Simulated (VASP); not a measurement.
A run of VASP 6.6.1:

INCAR

```
SYSTEM = ZrB2
PREC = Accurate
ENCUT = 520
EDIFF = 1E-6
ISMEAR = 1
SIGMA = 0.1
LREAL = .FALSE.
LASPH = .TRUE.
NELM = 80
ALGO = Fast
ISIF = 2
LWAVE = .FALSE.
LCHARG = .FALSE.
GGA = PS
ICORELEVEL = 2
CLNT = 1
CLN = 3
CLL = 2
CLZ = 1
NELECT = 19.0
```

File KPOINTS:

```
regular mesh
0
G
  11 11 9
  0 0 0
```

File POSCAR:

```
ZrB2
1.0
    3.1700000000      0.0000000000      0.0000000000
   -1.5850000000      2.7453005300      0.0000000000
    0.0000000000      0.0000000000      3.5330000000
Zr B
1 2
Direct
    0.0000000000      0.0000000000      0.0000000000
    0.3333333333      0.6666666667      0.5000000000
    0.6666666667      0.3333333333      0.5000000000
```

Potentials or basis: VASP PAW PBE potentials, release 64 (Zr_sv, B).

The run is started by

```console
$ cat potpaw_PBE.64/Zr_sv/POTCAR potpaw_PBE.64/B/POTCAR > POTCAR
$ mpirun -np 1 vasp_std > vasp.out
```

Hardware: 1 thread of Intel(R) Xeon(R) Platinum 8259CL CPU @ 2.50GHz (Skylake/Cascade Lake), on a shared host.

Q: How long does it take, and how much memory?

A: It took 33 s on 1 thread of Intel(R) Xeon(R) Platinum 8259CL CPU @ 2.50GHz (Skylake/Cascade Lake), with other jobs on the host, peak memory 0.16 GiB. Counts: scf iterations 22, k points 80.
